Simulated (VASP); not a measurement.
Input of a VASP 6.6.1 run:

Contents of run.py:

```python
from ase.calculators.vasp import Vasp
from ase.io import read

atoms = read('POSCAR')
calc = Vasp(
    directory='calc',
    xc='pbesol',
    pp='PBE',
    setups='recommended',
    prec='Accurate',
    encut=600,
    ediff=1e-06,
    ismear=1,
    sigma=0.1,
    lreal=False,
    lasph=True,
    nelm=60,
    algo='Normal',
    isif=3,
    lwave=False,
    lcharg=False,
    ibrion=2,
    nsw=60,
    ediffg=-0.01,
    kpts=[10, 10, 5],
    gamma=True,
)
atoms.calc = calc

print('energy (eV):', atoms.get_potential_energy())
print('free energy (eV):', atoms.get_potential_energy(force_consistent=True))
print('forces (eV/A):')
print(atoms.get_forces())
print('stress (eV/A^3, Voigt):', atoms.get_stress())
print('Fermi level (eV):', calc.get_fermi_level())
print('cell (A, degrees):', atoms.cell.cellpar())
print('volume (A^3):', atoms.get_volume())
print('scaled positions:')
print(atoms.get_scaled_positions())
```

POSCAR

```
KPt
1.0
    3.0264300000      0.0098810000     -0.0170550000
   -1.5046580000      2.5898380000     -0.0710160000
   -0.0303810000     -0.1636160000      5.3138650000
Pt K
1 1
Direct
    0.6666666667      0.3333333333      0.0000000000
    0.0000000000      0.0000000000      0.5000000000
```

Potentials or basis: VASP PAW PBE potentials, release 64 (Pt, K_sv).

Command:

```sh
$ python run.py
```

Estimate the band gap on the k mesh.

none (metal or under the smearing width).

Predict the relaxed cell.

a = 2.924 Å, b = 2.921 Å, c = 5.305 Å, α = 90.05°, β = 89.99°, γ = 120.04°.

Estimate the relaxed volume.

19.61 Å³/atom.

Estimate the space group after relaxing (to 0.05 Å).

P-6m2 (No. 187).

Final structure:
```yaml
crystal:
  lattice:
    - [2.92448, 0.00016, -0.00024]
    - [-1.46211, 2.52819, -0.00271]
    - [0.00129, 0.00104, 5.30475]
  atoms:
    - { symbol: Pt, position: [0.66590, 0.33160, 0.00002] }
    - { symbol: K, position: [0.00077, 0.00174, 0.49998] }
```

Caveat: the PAW data sets were made with another functional, which shifts forces and pressure a little. The run has no spin-orbit coupling, so splittings on Pt are missing.

The PBEsol cell relaxation behind this (2 atoms in its input) took 11 min of wall time on one MPI rank of Intel Xeon Platinum 8259CL (Skylake/Cascade Lake). The host was shared with other jobs.
